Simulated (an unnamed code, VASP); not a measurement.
# NiS in two plane-wave programs, part 2 of 2

Wanted: the spread between two codes on one cell, functional and k mesh.

VASP 6.6.1 and the unnamed code.

So far: The structure; VASP: band structure, HSE06.

## 3. The unnamed code: band structure, HSE06

Level of this step: the unnamed code beside VASP: Kohn-Sham DFT, plane waves, HSE06 (unnamed code).

The unnamed code runs on its default PAW (the set named soft_2) files.

The same cell, functional, mesh and smearing now go to the unnamed code, which takes its cutoff from its data sets.

input.yaml

```yaml
crystal:
  lattice:
    - [3.43, 0.0, 0.0]
    - [-1.715, 2.970467135, 0.0]
    - [0.0, 0.0, 5.34]
  atoms:
    - { symbol: Ni, position: [0.0, 0.0, 0.0], spin: 1.2 }
    - { symbol: Ni, position: [0.0, 0.0, 0.5], spin: -1.2 }
    - { symbol: S, position: [0.3333333333, 0.6666666667, 0.25] }
    - { symbol: S, position: [0.6666666667, 0.3333333333, 0.75] }
hamiltonian:
  xc: { exchange: pbe, correlation: pbe, exx: { coeff: 0.25, omega: 0.2 } }
  pseudopotentials: { kind: paw }
magnetization:
  spin_polarized: true
kpoints:
  mp_grid: { grid: [5, 5, 3] }
  band_path:
    path:
      - [0.0, 0.0, 0.0]
      - [0.4, 0.0, 0.0]
      - [0.4, 0.2, 0.0]
      - [0.2, 0.2, 0.0]
      - [0.0, 0.0, 0.1]
      - [0.0, 0.0, 0.5]
      - [0.4, 0.0, 0.5]
      - [0.4, 0.2, 0.5]
      - [0.2, 0.2, 0.5]
      - [0.5, 0.0, 0.4]
      - [0.33333, 0.33333, 0.0]
      - [0.33333, 0.33333, 0.5]
    npoints: 1
scf:
  occupations: { method: gaussian, width: 0.02 }
  n_extra_bands: 11
output:
  forces: true
  stress: true
  eigenvalues: true
  write_density: true
  write_potential: true
  elf: true
  volumetric_format: npy
```

Run with:

```
dft run input.yaml --threads 4 --pin off --max-ram 9216MiB --backend cpu --events-out ev --progress --plain --runs-dir out
```

Numbers of over 12 decimals in the logs are rounded to 6 here.

Log:

```text
Warning: output.stress: scf.convergence.dr2_threshold = 1e-7 eV (the SCF's general default) is looser than the 4e-10 eV advised for a printed stress (1e-10 eV for each atom of the cell: 4). What an SCF threshold leaves in a stress goes as its square root, and in the free energy as the threshold itself, and one threshold admits the most on a small cell: [figures from the program's tests cut] Set scf.convergence.dr2_threshold to 4e-10 eV or tighter. The threshold is an SCF's pass mark: one that does not reach it within its budget of iterations ends unconverged, or closes short of it on a stop that the run arms, and scf.convergence.dr2_threshold's page says what that costs each kind of run
Warning: output.stress: scf.exx.energy_threshold = 1e-6 eV is looser than the 4e-8 eV advised for a stress under a hybrid functional (1e-8 eV for each atom of the cell: 4). Every SCF of the exchange loop can meet its threshold on dr2 while the loop round them stops early: no threshold on dr2 bounds what that leaves in the stress. Set scf.exx.energy_threshold to 4e-8 eV or tighter. The threshold is the loop's pass mark: a loop that does not reach it within its budget of cycles ends unconverged, and scf.exx.energy_threshold's page has the law
scf.n_extra_bands = 11 over 24 filled bands (N_el = 48.0): the run solves 35 bands
Engine: dft, aarch64-unknown-linux-gnu
Pseudopotentials: kind: paw
Pseudopotential: Ni, paw, valence charge 18, recommended cutoff 420 eV (normal), Ni.paw
Pseudopotential: S, paw, valence charge 6, recommended cutoff 420 eV (normal), S.paw
Functional definition: unnamed
  parameter a_1 = 0.25
  parameter omega_1 = 0.2/angstrom
  exchange = pbe_x + (-a_1)*pbe_x_sr(omega_1) + a_1*exact_x_sr(omega_1)
  correlation = pbe_c
Crystal: 4 atoms, lattice volume = 54.408 Å³
Basis set: ecut = 420 eV, 1085 PW (Γ), exchange–correlation on 48×48×72 points (8 copies of the dense FFT grid, shifted against one another)
Bands: 35, of which v1, the nominal top of the filled ones, is band 24 counted from 1 (23 counted from 0)
Symmetry: 12 space group operations
Space group: P-3m1 (ITA 164), of the structure as read, at distance tolerance 3.8e-5 Å
Magnetic group: BNS 194.269 (UNI 1499), of the structure as read, at distance tolerance 3.8e-5 Å
k-points: 12 of 75
Non-local potential: Ni, projectors of the file, l = 0: 3, l = 1: 2, l = 2: 3, l = 3: 1
Non-local potential: S, projectors of the file, l = 0: 2, l = 1: 2, l = 2: 2
PAW form: soft (Blöchl's): semilocal exchange-correlation on the pseudo side does not see the compensation charge
PAW frozen core: Ni, regenerated for the run's functional, and the local potential with it (the file was generated under x = pbe(κ = 0.804, μ = 0.219515), c = pbe(β = 0.066725))
PAW frozen core: S, regenerated for the run's functional, and the local potential with it (the file was generated under x = pbe(κ = 0.804, μ = 0.219515), c = pbe(β = 0.066725))
PAW one-centre angular grid: Ni, 590 points (default); XC on 96 Gauss nodes
PAW one-centre angular grid: S, 110 points (default); XC on 64 Gauss nodes
Initial density: superposition of atomic densities (chi_scale 0.1, normalization cell)
Starting moments: Σ|m| = 2.4 μB on 2 of 4 sites
Starting magnetic order: altermagnet, g-wave, bulk spin-momentum locking; spin-degenerate planes through Γ normal to [0 0 1], [1 -1 0], [1 2 0], [2 1 0] of the run's lattice
Initial wavefunctions: pseudopotential atomic-orbital guess
Functional: x = pbe(κ = 0.804, μ = 0.219515), c = pbe(β = 0.066725), warm-up for x = pbe(κ = 0.804, μ = 0.219515) + 0.25 (exact − pbe) at short range (hse, ω = 0.2 Å⁻¹), c = pbe(β = 0.066725)
iter 1 solved again at ethr=1.85e-2 eV; its pass at ethr=1.00e-1 eV (dr2=8.86e0 eV) is discarded
SCF iter   1: F=—  HF=-13485.422058 eV  |F-HF|=—  |Δ(HF+E_count)|=         —  Δρ=9.98e-2 (↑9.98e-2 ↓9.98e-2)  dr2=9.00e0  dr2_m=2.31e0  M=0.000 μB ∫|m|=0.790 μB  β_m=0.30  ethr=1.85e-2  ⟨swp⟩=2.1  Hψ=4308  notcnv=0
preconditioner: auto → Kerker (q_TF=auto, 2.672 Å⁻¹)  [metal: Δε(μ)=0.009 eV  Ē_g=11.788 eV  σ=0.020 eV  W_gap=0.25  n_scr=22 (ndim 8)  ℏωp=28.5 eV  f_vac=0.000  D(μ)=14.26/eV (n_scr^D=298)]
spin=Collinear: Kerker preconditioning applied to the charge; magnetization (m = ρ↑ − ρ↓) channel mixes plain (no charge-response kernel on spin).
iter 2 solved again at ethr=6.72e-4 eV; its pass at ethr=1.85e-2 eV (dr2=3.22e-1 eV) is discarded
SCF iter   2: F=—  HF=-13484.726039 eV  |F-HF|=—  |Δ(HF+E_count)|=   6.96e-1  Δρ=3.72e-2 (↑3.72e-2 ↓3.72e-2)  dr2=3.63e-1  dr2_m=4.38e-1  M=0.000 μB ∫|m|=1.215 μB  β_m=0.30  ethr=6.72e-4  ⟨swp⟩=4.0  Hψ=3721  notcnv=0  defer=11
preconditioner: auto → none  [insulator: Δε(μ)=0.046 eV  Ē_g=11.286 eV  σ=0.020 eV  W_gap=0.90  n_scr=22 (ndim 8)  ℏωp=28.5 eV  f_vac=0.000  D(μ)=2.37/eV (n_scr^D=22)]
SCF iter   3: F=—  HF=-13484.626417 eV  |F-HF|=—  |Δ(HF+E_count)|=   9.96e-2  Δρ=2.86e-2 (↑2.82e-2 ↓2.86e-2)  dr2=2.27e-1  dr2_m=3.12e-1  M=0.000 μB ∫|m|=1.132 μB  β_m=0.30  ethr=6.72e-4  ⟨swp⟩=3.5  Hψ=1999  notcnv=0  defer=3
SCF iter   4: F=—  HF=-13484.586019 eV  |F-HF|=—  |Δ(HF+E_count)|=   4.04e-2  Δρ=1.99e-2 (↑1.99e-2 ↓1.35e-2)  dr2=3.02e-2  dr2_m=1.36e-1  M=-0.002 μB ∫|m|=1.164 μB  β_m=0.30  ethr=4.73e-4  ⟨swp⟩=3.2  Hψ=1836  notcnv=0
[...]
SCF iter   9: F=-13483.429516 eV  HF=-13483.429516 eV  |F-HF|=7.75e-8  |Δ(HF+E_count)|=   1.24e-6  Δρ=1.79e-5 (↑8.32e-6 ↓1.79e-5)  dr2=1.10e-7  dr2_m=5.14e-8  M=0.000 μB ∫|m|=3.312 μB  ethr=6.75e-9  ⟨swp⟩=3.2  Hψ=1591  notcnv=0
SCF 3 stopped early in 9 iterations: F = -13483.429516 eV  dr2 = 1.10e-7
  Residual-converged pass: ⟨swp⟩=3.1  Hψ=1884  notcnv=0  max |occ|·‖R‖ = 6.3e-6 eV (tolerance 6.7e-6 eV)  dr2=1.11e-7  dr2_m=5.17e-8  dr2_onsite=5.90e-8  max |Δocc| = 0.0e0
  greatest PAW one-centre occupation: 1.003 electrons in one spin orbital (limit 2), on the Ni atom at site 1 (counted from 0), in its partial waves of l = 1
hybrid outer 2: dexx = +1.403e-2 eV, tail = 4.31e-5 eV, Δε = 3.13e-1 eV (about 6.50e-3 eV left of the loop's levels), ΔF = 1.43e-2 eV/Å (tail 3.38e-3)
Exchange kernel: α = 0.2500, screened, ω = 0.2000 Å⁻¹, Wigner–Seitz truncation, v(0) = 1115.8168 eV·Å³, q-mesh 5×5×3, nearest image of the exchange supercell L = 16.02 Å, pair-density grid 15×15×24, without the augmentation charges, whose exchange is taken in its separable form by FFT convolution over the k-point mesh (sized by the pseudopotential files, 20×20×36 at the most), smooth part of the exact exchange by density-matrix convolution
Frozen-core exchange: fock
SCF iter   1: F=—  HF=-13483.429790 eV  |F-HF|=—  |Δ(HF+E_count)|=         —  Δρ=3.87e-5 (↑3.14e-5 ↓3.87e-5)  dr2=5.44e-7  dr2_m=4.04e-7  M=0.000 μB ∫|m|=3.313 μB  β_m=0.30  ethr=4.49e-7  ⟨swp⟩=3.6  Hψ=1894  notcnv=0
preconditioner: auto → none  [insulator: Δε(μ)=2.431 eV  Ē_g=14.108 eV  σ=0.020 eV  W_gap=1.00  n_scr=22 (ndim 8)  ℏωp=28.5 eV  f_vac=0.000  D(μ)=0.00/eV (n_scr^D=0)]
SCF iter   2: F=—  HF=-13483.429791 eV  |F-HF|=—  |Δ(HF+E_count)|=   9.63e-7  Δρ=3.11e-5 (↑3.11e-5 ↓2.74e-5)  dr2=1.26e-7  dr2_m=3.59e-7  M=0.000 μB ∫|m|=3.313 μB  β_m=0.51  ethr=9.58e-10  ⟨swp⟩=4.1  Hψ=2322  notcnv=0
SCF iter   3: F=—  HF=-13483.429791 eV  |F-HF|=—  |Δ(HF+E_count)|=   2.25e-7  Δρ=2.28e-5 (↑9.07e-6 ↓2.28e-5)  dr2=2.08e-7  dr2_m=1.00e-7  M=0.000 μB ∫|m|=3.313 μB  β_m=0.60  ethr=2.48e-10  ⟨swp⟩=3.9  Hψ=1797  notcnv=0
SCF iter   4: F=—  HF=-13483.429791 eV  |F-HF|=—  |Δ(HF+E_count)|=   1.23e-7  Δρ=2.13e-5 (↑2.13e-5 ↓1.09e-5)  dr2=6.21e-7  dr2_m=2.21e-8  M=0.000 μB ∫|m|=3.313 μB  β_m=0.46  ethr=2.48e-10  ⟨swp⟩=3.8  Hψ=1986  notcnv=0
SCF iter   5: F=—  HF=-13483.429791 eV  |F-HF|=—  |Δ(HF+E_count)|=   1.22e-7  Δρ=2.69e-6 (↑2.22e-6 ↓2.69e-6)  dr2=9.08e-9  dr2_m=1.01e-9  M=0.000 μB ∫|m|=3.313 μB  β_m=0.46  ethr=2.48e-10  ⟨swp⟩=3.1  Hψ=1655  notcnv=0
SCF iter   6: F=—  HF=-13483.429791 eV  |F-HF|=—  |Δ(HF+E_count)|=  3.27e-10  Δρ=8.16e-7 (↑8.04e-7 ↓8.16e-7)  dr2=7.05e-10  dr2_m=1.45e-10  M=0.000 μB ∫|m|=3.313 μB  β_m=0.54  ethr=1.62e-11  ⟨swp⟩=3.8  Hψ=1858  notcnv=0  defer=1
SCF iter   7: F=-13483.429791 eV  HF=-13483.429791 eV  |F-HF|=9.09e-12  |Δ(HF+E_count)|=  2.55e-11  Δρ=4.40e-7 (↑4.40e-7 ↓2.86e-7)  dr2=2.91e-11  dr2_m=5.48e-11  M=0.000 μB ∫|m|=3.313 μB  ethr=1.69e-12 (applied; sched 1.31e-12)  ⟨swp⟩=3.7  Hψ=1696  notcnv=0  defer=2
SCF 4 converged in 7 iterations: F = -13483.429791 eV  dr2 = 2.91e-11
  Residual-converged pass: ⟨swp⟩=3.0  Hψ=1867  notcnv=0  max |occ|·‖R‖ = 2.6e-7 eV (tolerance 2.7e-7 eV)  dr2=3.00e-11  dr2_m=5.47e-11  dr2_onsite=3.59e-11  max |Δocc| = 0.0e0
hybrid outer 3: dexx = +1.032e-6 eV, tail = 5.12e-8 eV, Δε = 3.48e-3 eV (about 1.79e-4 eV left of the loop's levels), ΔF = 6.52e-4 eV/Å (tail 3.84e-4)
NSCF: frozen V_eff on 12 k-points
this state was not tested for a lower state beside it, because the functional holds exact exchange (a hybrid, or Hartree-Fock), whose exchange loop this test does not read (fock_operator); the stability check (scf.self_checks: high) cannot read this state: a pseudopotential is PAW: the check reads norm-conserving sets alone
hybrid SCF converged: 3 outer / 22 inner (+19 warm-up), last move |dexx| = 1.03e-6 eV, tail = 5.12e-8 eV
Magnetization: 0.0000 μB (24.0000 up, 24.0000 down)
Absolute magnetization: 3.3151 μB (∫|ρ↑−ρ↓|, with the PAW one-centre terms)
Spin contamination: 1.7560 ħ² per cell (⟨S²⟩ above its minimum at these occupations)
Per-site moments (μB) at R_I (Å): [(1.415938, 0.985164), (-1.415932, 0.985164), (-2.6425695719245506e-6, 0.985164), (-2.6425695716966644e-6, 0.985164)]
Free energy (F): -13483.429791 eV
Frozen-core exchange: fock
Harris-Foulkes:  -13483.429791 eV  (|F-HF|=9.09e-12)
Internal energy: -13483.429791 eV  (E = F + TS)
E sigma→0 (E₀):  -13483.429791 eV
Fermi energy:    13.128513 eV
--- Per-component energies (eV) ---
  E_band       = -856.824026
  E_kinetic    = 776.142156
  E_local      = -8968.271627  (includes V_loc(G=0)·N_el)
  E_nonlocal   = 1345.843850
  E_hartree    = 3802.138011
  E_xc         = -291.713246
  E_vxc        = -314.074922  (∫ρ·V_xc dr)
  E_exx        = -217.895151  (= α·E_x^exact, valence–valence)
  E_paw        = -4324.112426  (= ΣΔE_a)
  E_vpaw       = -864.949998  (= ΣTr[D̂ρ^β])
  E_aug_tail   = 0.000953  (compensation charges beyond the density's cutoff)
  E_ewald      = -5604.942892
  E_core_change = -0.619421  (= ΣΔE_core)
  E_smearing   = -0.000000  (= −TS)
  E_closure    = -0.000000  (closes the sum)
  Σ components = -13483.429791   (vs F -13483.429791, Δ=-1.82e-12)
--- Forces (eV/Å), atoms counted from 1 ---
  atom   1  Ni     0.00000000     0.00000000     0.00000000
  atom   2  Ni     0.00000000     0.00000000     0.00000000
  atom   3  S      0.00000000     0.00000000     0.00001002
  atom   4  S      0.00000000    -0.00000000    -0.00001002
  max |Σ_I F_I| component: 2.78e-17 eV/Å
--- Stress (GPa, compression-positive) ---
        7.626029       0.000000       0.000000
        0.000000       7.626029       0.000000
        0.000000       0.000000       9.808924
  P = ⅓ Tr σ = 8.3537 GPa (83.537 kbar)
--- Band table (eV; the first three rows and the last of 24) ---
  k-point 0 ↑: bands = [... 20 lower, 10.2089, 11.0948, 11.0948, 11.8357, 15.2771, 15.2771, 17.1164, 18.0126, ... 7 higher]
  k-point 1 ↑: bands = [... 20 lower, 9.5855, 10.1921, 11.9127, 11.9127, 15.2203, 15.2203, 17.9438, 19.0455, ... 7 higher]
  k-point 2 ↑: bands = [... 20 lower, 9.8330, 9.8981, 10.7073, 11.8077, 14.8611, 15.3086, 18.4217, 19.6486, ... 7 higher]
  k-point 11 ↓: bands = [... 20 lower, 9.0722, 9.3165, 10.2802, 10.7420, 14.6537, 15.3448, 17.8456, 19.5116, ... 7 higher]
```

The job ended after 67 s (4 threads of Arm Neoverse V2, shared host; peak memory 0.98 GiB).

The column dr2 measures how far the density is from self-consistency, as an energy; F and HF (Harris–Foulkes) agree once it is small.

## 4. Differences

Known differences besides the potentials themselves: exact exchange at q = 0 is treated differently, which shows on coarse meshes; VASP keeps PBE cores, the unnamed code makes them for the functional; the data sets hold 48 valence electrons in the unnamed code (default PAW (the set named soft_2) files) and 32 in VASP; the cutoff is 420 eV in the unnamed code and 400 eV in VASP; VASP takes a coarser grid for exact exchange (PRECFOCK = Fast); site moments are counted in spheres of each program's own size. Total energies have different zeros and are not compared.

Compared:

```csv
quantity,unnamed code,VASP,difference
moment on Ni1 (μB),1.42,1.35,+0.06
moment on Ni2 (μB),-1.42,-1.35,-0.06
```

## 5. What came out

| Property | Result |
| --- | --- |
| difference in moment on Ni1 (band structure, HSE06) | 0.065 μB |

In words: The difference in moment on Ni1 is 0.065 μB (band structure, HSE06). Such differences can come from data sets, numerical settings and the points named under the comparisons, not from the functional's error against experiment.

[Lines on the potential files, build, host, timing and source positions are cut from VASP's logs without a mark.]

[Logs are printed without paths, hosts, clocks, repeated set-up lines and the standing remarks that a program may print on its own settings, such as how far it seeks lower states.]

[Hosts, paths, dates, database ids (printed as entryN), source tags and the programs' standing remarks are cut or masked in the printed files.]
